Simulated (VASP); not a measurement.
# LuVO4 (I4_1/amd) in VASP: notebook

LuVO4 is run at these levels: PBEsol; tasks: single point.

Program: VASP 6.6.1. These are calculated values, not measurements. Logs are shortened: lines on timing, memory, paths and dates and some standing lists are left out, and cuts for length are marked.

**1. The cell of the first run**

It takes space group I4_1/amd (No. 141, tetragonal). Conventional cell: a = 7.287 Å, b = 7.287 Å, c = 6.280 Å, α = 90.00°, β = 90.00°, γ = 90.00°. Lu (site symmetry -4m2) has 8 O at 2.36 to 2.43 Å and 2 V at 3.14 Å within 3.2 Å. V (site symmetry -4m2) has 4 O at 1.73 Å within 2.3 Å. Within 2.5 Å of O (site symmetry m) lie 1 V at 1.73 Å and 2 Lu at 2.36 to 2.43 Å.

**2. Single point, PBEsol (13.89 Å³/atom)**

INCAR

```
SYSTEM = LuVO4
PREC = Accurate
ENCUT = 600
EDIFF = 1E-6
ISMEAR = 0
SIGMA = 0.02
LREAL = .FALSE.
LASPH = .TRUE.
NELM = 120
ALGO = Normal
ISIF = 2
LWAVE = .FALSE.
LCHARG = .FALSE.
GGA = PS
NBANDS = 74
GGA_COMPAT = .FALSE.
```

KPOINTS

```
Automatic mesh
0
G
  6 6 6
  0 0 0
```

POSCAR

```
LuVO4
1.0
   -3.6434183949      3.6434183949      3.1399868334
    3.6434183949     -3.6434183949      3.1399868334
    3.6434183949      3.6434183949     -3.1399868334
Lu V O
2 2 8
Direct
    0.7500000000      0.2500000000      0.5000000000
    0.0000000000      0.0000000000      0.0000000000
    0.5000000000      0.5000000000      0.0000000000
    0.2500000000      0.7500000000      0.5000000000
    0.5057532103      0.3238190886      0.1819341217
    0.0738190886      0.3918849669      0.3180658783
    0.1418849669      0.3238190886      0.8180658783
    0.0738190886      0.7557532103      0.6819341217
    0.2442467897      0.9261809114      0.3180658783
    0.6761809114      0.4942467897      0.8180658783
    0.6081150331      0.9261809114      0.6819341217
    0.6761809114      0.8581150331      0.1819341217
```

Potentials or basis: VASP PAW PBE potentials, release 64 (Lu, V_sv, O).

Started as:

```console
cat potpaw_PBE.64/Lu/POTCAR potpaw_PBE.64/V_sv/POTCAR potpaw_PBE.64/O/POTCAR > POTCAR
mpirun -np 1 vasp_std > vasp.out
```

OUTCAR:

```text
SYSTEM = LuVO4
   PREC = Accurate
   ENCUT = 600
   EDIFF = 1E-6
   ISMEAR = 0
   LREAL = .FALSE.
   LASPH = .TRUE.
   NELM = 120
   ISIF = 2
   GGA = PS

 ion  position               nearest neighbor table
   1  0.750  0.250  0.500-   5 2.36  10 2.36   7 2.36  12 2.36   8 2.43   9 2.43   6 2.43  11 2.43
                             4 3.14   4 3.14
   2  0.000  0.000  0.000-   8 2.36   9 2.36   6 2.36  11 2.36   5 2.43  10 2.43  12 2.43   7 2.43
                             3 3.14   3 3.14
   3  0.500  0.500  0.000-   7 1.73  12 1.73  10 1.73   5 1.73   2 3.14   2 3.14
   4  0.250  0.750  0.500-   6 1.73  11 1.73   9 1.73   8 1.73   1 3.14   1 3.14
   5  0.506  0.324  0.182-   3 1.73   1 2.36   2 2.43
   6  0.074  0.392  0.318-   4 1.73   2 2.36   1 2.43
   7  0.142  0.324  0.818-   3 1.73   1 2.36   2 2.43
   8  0.074  0.756  0.682-   4 1.73   2 2.36   1 2.43
   9  0.244  0.926  0.318-   4 1.73   2 2.36   1 2.43
  10  0.676  0.494  0.818-   3 1.73   1 2.36   2 2.43
  11  0.608  0.926  0.682-   4 1.73   2 2.36   1 2.43
  12  0.676  0.858  0.182-   3 1.73   1 2.36   2 2.43

  LATTYP: Found a body centered tetragonal cell.
 ALAT       =     7.2868367898
 C/A-ratio  =     0.8618243894

  Lattice vectors:

 A1 = (  -3.6434183949,   3.6434183949,   3.1399868334)
 A2 = (   3.6434183949,  -3.6434183949,   3.1399868334)
 A3 = (   3.6434183949,   3.6434183949,  -3.1399868334)

Analysis of symmetry for initial positions (statically):
=====================================================================
 Subroutine PRICEL returns:
 Original cell was already a primitive cell.

 Routine SETGRP: Setting up the symmetry group for a
 body centered tetragonal supercell.

 Subroutine GETGRP returns: Found 16 space group operations
 (whereof  8 operations were pure point group operations)
 out of a pool of 16 trial point group operations.

The static configuration has the point symmetry D_2d.
 The point group associated with its full space group is D_4h.

Analysis of symmetry for dynamics (positions and initial velocities):
=====================================================================
 Subroutine PRICEL returns:
 Original cell was already a primitive cell.

 Routine SETGRP: Setting up the symmetry group for a
 body centered tetragonal supercell.

 Subroutine GETGRP returns: Found 16 space group operations
 (whereof  8 operations were pure point group operations)
[... 121 lines left out ...]
   ENCUT  =  600.0 eV  44.10 Ry    6.64 a.u.  12.05 12.05 12.05*2*pi/ulx,y,z
   NELM   =    120;   NELMIN=  2; NELMDL= -5     # of ELM steps
   EDIFF  = 0.1E-05   stopping-criterion for ELM
   LREAL  =      F    real-space projection
[... 7 lines left out ...]
   TEBEG  =    0.0;   TEEND  =   0.0 temperature during run
   PSTRESS=    0.0 pullay stress
   NELECT =     124.0000    total number of electrons
   NUPDOWN=      -1.0000    fix difference up-down
   EMIN   =  10.00;   EMAX   =-10.00  energy-range for DOS
   EFERMI =   0.00;   METHOD = LEGACY
   ISMEAR =     0;   SIGMA  =   0.02  broadening in eV -4-tet -1-fermi 0-gaus
   EFERMI_NEDOS =   21; number of points for ismear=-14 and -15
   IALGO  =     38    algorithm
   IMIX   =      4    mixing-type and parameters
     AMIX     =   0.40;   BMIX     =  1.00
     AMIX_MAG =   1.60;   BMIX_MAG =  1.00
  volume/ion in A,a.u.               =      13.89        93.76
  Fermi-wavevector in a.u.,A,eV,Ry     =   1.483247  2.802930 29.933104  2.200021
  Thomas-Fermi vector in A             =   2.596932
   LORBIT       =      0    0 simple, 1 ext, 2 COOP (PROOUT), +10 PAW based schemes
   GGA     = PS    functional components
   LHFCALC =     F    Hartree Fock is set to
   AEXX    =    0.0000 exact exchange contribution
   IVDW    =     0    specifies the selected vdW correction
   LEPSILON=     F    determine dielectric tensor
   LRPA    =     F    only Hartree local field effects (RPA)
 non-spin polarized calculation
 Gauss-broadening in eV      SIGMA  =   0.02
  energy-cutoff  :      600.00
  volume of cell :      166.73
 maximum number of plane-waves:      5612
   NGX = 25   NGY = 25   NGZ = 25

 number of electron     123.9999993 magnetization

 Free energy of the ion-electron system (eV)
  ---------------------------------------------------
  ext. energy  EPLUGINS =         0.00000000
  ---------------------------------------------------
  free energy    TOTEN  =      -106.60383942 eV

  energy without entropy =     -106.60383942  energy(sigma->0) =     -106.60383942

 E-fermi :   0.6166     XC(G=0): -10.4883

 val. band max:        0.4803154824   @ k =   0.0000   0.0000   0.0000
 cond. band min:       3.3409797249   @ k =   0.0000   0.0000   0.0000
 fundamental gap:      2.8606642424
 Fermi energy:         0.6165839864

 k-point     1 :       0.0000    0.0000    0.0000
  band No.  band energies     occupation
      1     -62.9347      2.00000
      2     -62.9342      2.00000
      3     -53.1396      2.00000
      4     -53.1361      2.00000
      5     -37.1304      2.00000
      6     -37.1302      2.00000
[... 1837 lines left out ...]
     73       7.6710      0.00000
     74       7.7045      0.00000

 [... further k-points ...]
[... 5 lines left out ...]
  --------------------------------------------------------------------------------------
  -------------------------------------------------------------------------------------
  Total      -10.3571652    -10.3571652    -10.1337653      0.0000000      0.0000000      0.0000000
  in kB      -99.5280678    -99.5280678    -97.3812877      0.0000000      0.0000000      0.0000000
  external PRESSURE =     -98.8124744 kB  Pullay stress =       0.0000000 kB

 VOLUME and BASIS-vectors are now :
 -----------------------------------------------------------------------------
  energy-cutoff  :      600.00
  volume of cell :      166.73
      direct lattice vectors                 reciprocal lattice vectors
    -3.643418395  3.643418395  3.139986833     0.000000000  0.137233758  0.159236336
     3.643418395 -3.643418395  3.139986833     0.137233758  0.000000000  0.159236336
     3.643418395  3.643418395 -3.139986833     0.137233758  0.137233758  0.000000000

 POSITION                                       TOTAL-FORCE (eV/Angst)
 -----------------------------------------------------------------------------------
     -0.00000      3.64342      1.56999         0.000000     -0.000000     -0.000000
      0.00000      0.00000      0.00000         0.000000     -0.000000     -0.000000
      0.00000      0.00000      3.13999         0.000000     -0.000000     -0.000000
      3.64342     -0.00000      1.56999         0.000000     -0.000000     -0.000000
      0.00000      1.32572      2.03358         0.000000      0.088208     -0.057491
      2.31769     -0.00000      0.46358        -0.088208     -0.000000     -0.057491
      3.64342      2.31769     -1.10641         0.000000     -0.088208     -0.057491
      4.96914      0.00000      0.46358         0.088208     -0.000000     -0.057491
      3.64342     -1.32572      2.67640         0.000000     -0.088208      0.057491
      2.31769      3.64342      1.10641        -0.088208     -0.000000      0.057491
      3.64342      1.32572      2.67640         0.000000      0.088208      0.057491
      1.32572      0.00000      4.24640         0.088208     -0.000000      0.057491
 -----------------------------------------------------------------------------------
    total drift:                                0.000000     -0.000000      0.000000

  FREE ENERGIE OF THE ION-ELECTRON SYSTEM (eV)
  ---------------------------------------------------
  free  energy   TOTEN  =      -106.6038394150 eV

  energy  without entropy=     -106.6038394150  energy(sigma->0) =     -106.60383942
```

OSZICAR:

```text
N       E                     dE             d eps       ncg     rms          rms(c)
DAV:   1     0.171347715330E+04    0.17135E+04   -0.61585E+04  7302   0.534E+03
DAV:   2     0.255449832449E+03   -0.14580E+04   -0.13759E+04  6104   0.106E+03
DAV:   3    -0.914516452392E+02   -0.34690E+03   -0.32878E+03  5258   0.291E+02
DAV:   4    -0.129447950260E+03   -0.37996E+02   -0.37708E+02  5304   0.899E+01
DAV:   5    -0.131800825220E+03   -0.23529E+01   -0.23470E+01  7608   0.202E+01    0.708E+01
DAV:   6    -0.117415822832E+03    0.14385E+02   -0.17275E+02  6490   0.876E+01    0.404E+01
DAV:   7    -0.111226628823E+03    0.61892E+01   -0.13365E+02  5764   0.845E+01    0.340E+01
DAV:   8    -0.108618208968E+03    0.26084E+01   -0.20126E+01  6186   0.361E+01    0.182E+01
DAV:   9    -0.106558768939E+03    0.20594E+01   -0.37250E+00  6516   0.275E+01    0.218E+00
DAV:  10    -0.106606561323E+03   -0.47792E-01   -0.82711E-01  6190   0.728E+00    0.227E+00
DAV:  11    -0.106608870983E+03   -0.23097E-02   -0.15650E-01  5416   0.262E+00    0.124E+00
DAV:  12    -0.106603364539E+03    0.55064E-02   -0.29864E-02  5518   0.151E+00    0.497E-01
DAV:  13    -0.106603766174E+03   -0.40164E-03   -0.39560E-03  7440   0.310E-01    0.204E-01
DAV:  14    -0.106603933036E+03   -0.16686E-03   -0.59931E-04  6158   0.223E-01    0.175E-01
DAV:  15    -0.106603844660E+03    0.88376E-04   -0.14442E-04  5912   0.154E-01    0.588E-02
DAV:  16    -0.106603839325E+03    0.53343E-05   -0.29377E-05  7038   0.559E-02    0.309E-02
DAV:  17    -0.106603839453E+03   -0.12802E-06   -0.14871E-05  4960   0.272E-02    0.447E-03
DAV:  18    -0.106603839415E+03    0.38337E-07   -0.15126E-06  3568   0.253E-02
   1 F= -.10660384E+03 E0= -.10660384E+03  d E =-.458496E-24
```

Run time: 9.2 min. Hardware: 1 thread of Intel Xeon Platinum 8488C (Sapphire Rapids), shared host; peak memory 0.57 GiB.

Results:

| Property | Result |
| --- | --- |
| Free energy | -106.6038 eV |
| Pressure | -9.9 GPa |
| Largest force | 0.105 eV/Å |
| Band gap on the k mesh | 2.86 eV |

Forces in eV/Å, atoms in the order of the input:
```
Lu   0.000  0.000  0.000
Lu   0.000  0.000  0.000
V    0.000  0.000  0.000
V    0.000  0.000  0.000
O    0.000  0.088 -0.057
O   -0.088  0.000 -0.057
O    0.000 -0.088 -0.057
O    0.088  0.000 -0.057
O    0.000 -0.088  0.057
O   -0.088  0.000  0.057
O    0.000  0.088  0.057
O    0.088  0.000  0.057
```

Levels at points of the mesh, in eV from the valence-band top:
```csv
k point,band 60,band 61,band 62,band 63,band 64,band 65
"(0.00, 0.00, 0.00)",-0.28,-0.28,0.00,2.86,3.29,3.73
"(0.50, 0.00, 0.00)",-0.65,-0.23,-0.09,3.57,3.57,3.60
"(0.50, 0.50, 0.00)",-0.67,-0.28,-0.28,3.44,3.44,3.63
"(0.50, 0.50, 0.50)",-0.56,-0.54,-0.54,3.46,3.46,3.79
```

Caveat: the cell stands under tension; the PAW data sets were made with another functional, which shifts forces and pressure a little; spin-orbit coupling is left out, which moves the levels of the heavy elements. A k mesh can miss the band edges.

(Continued in part 2 of 2.)
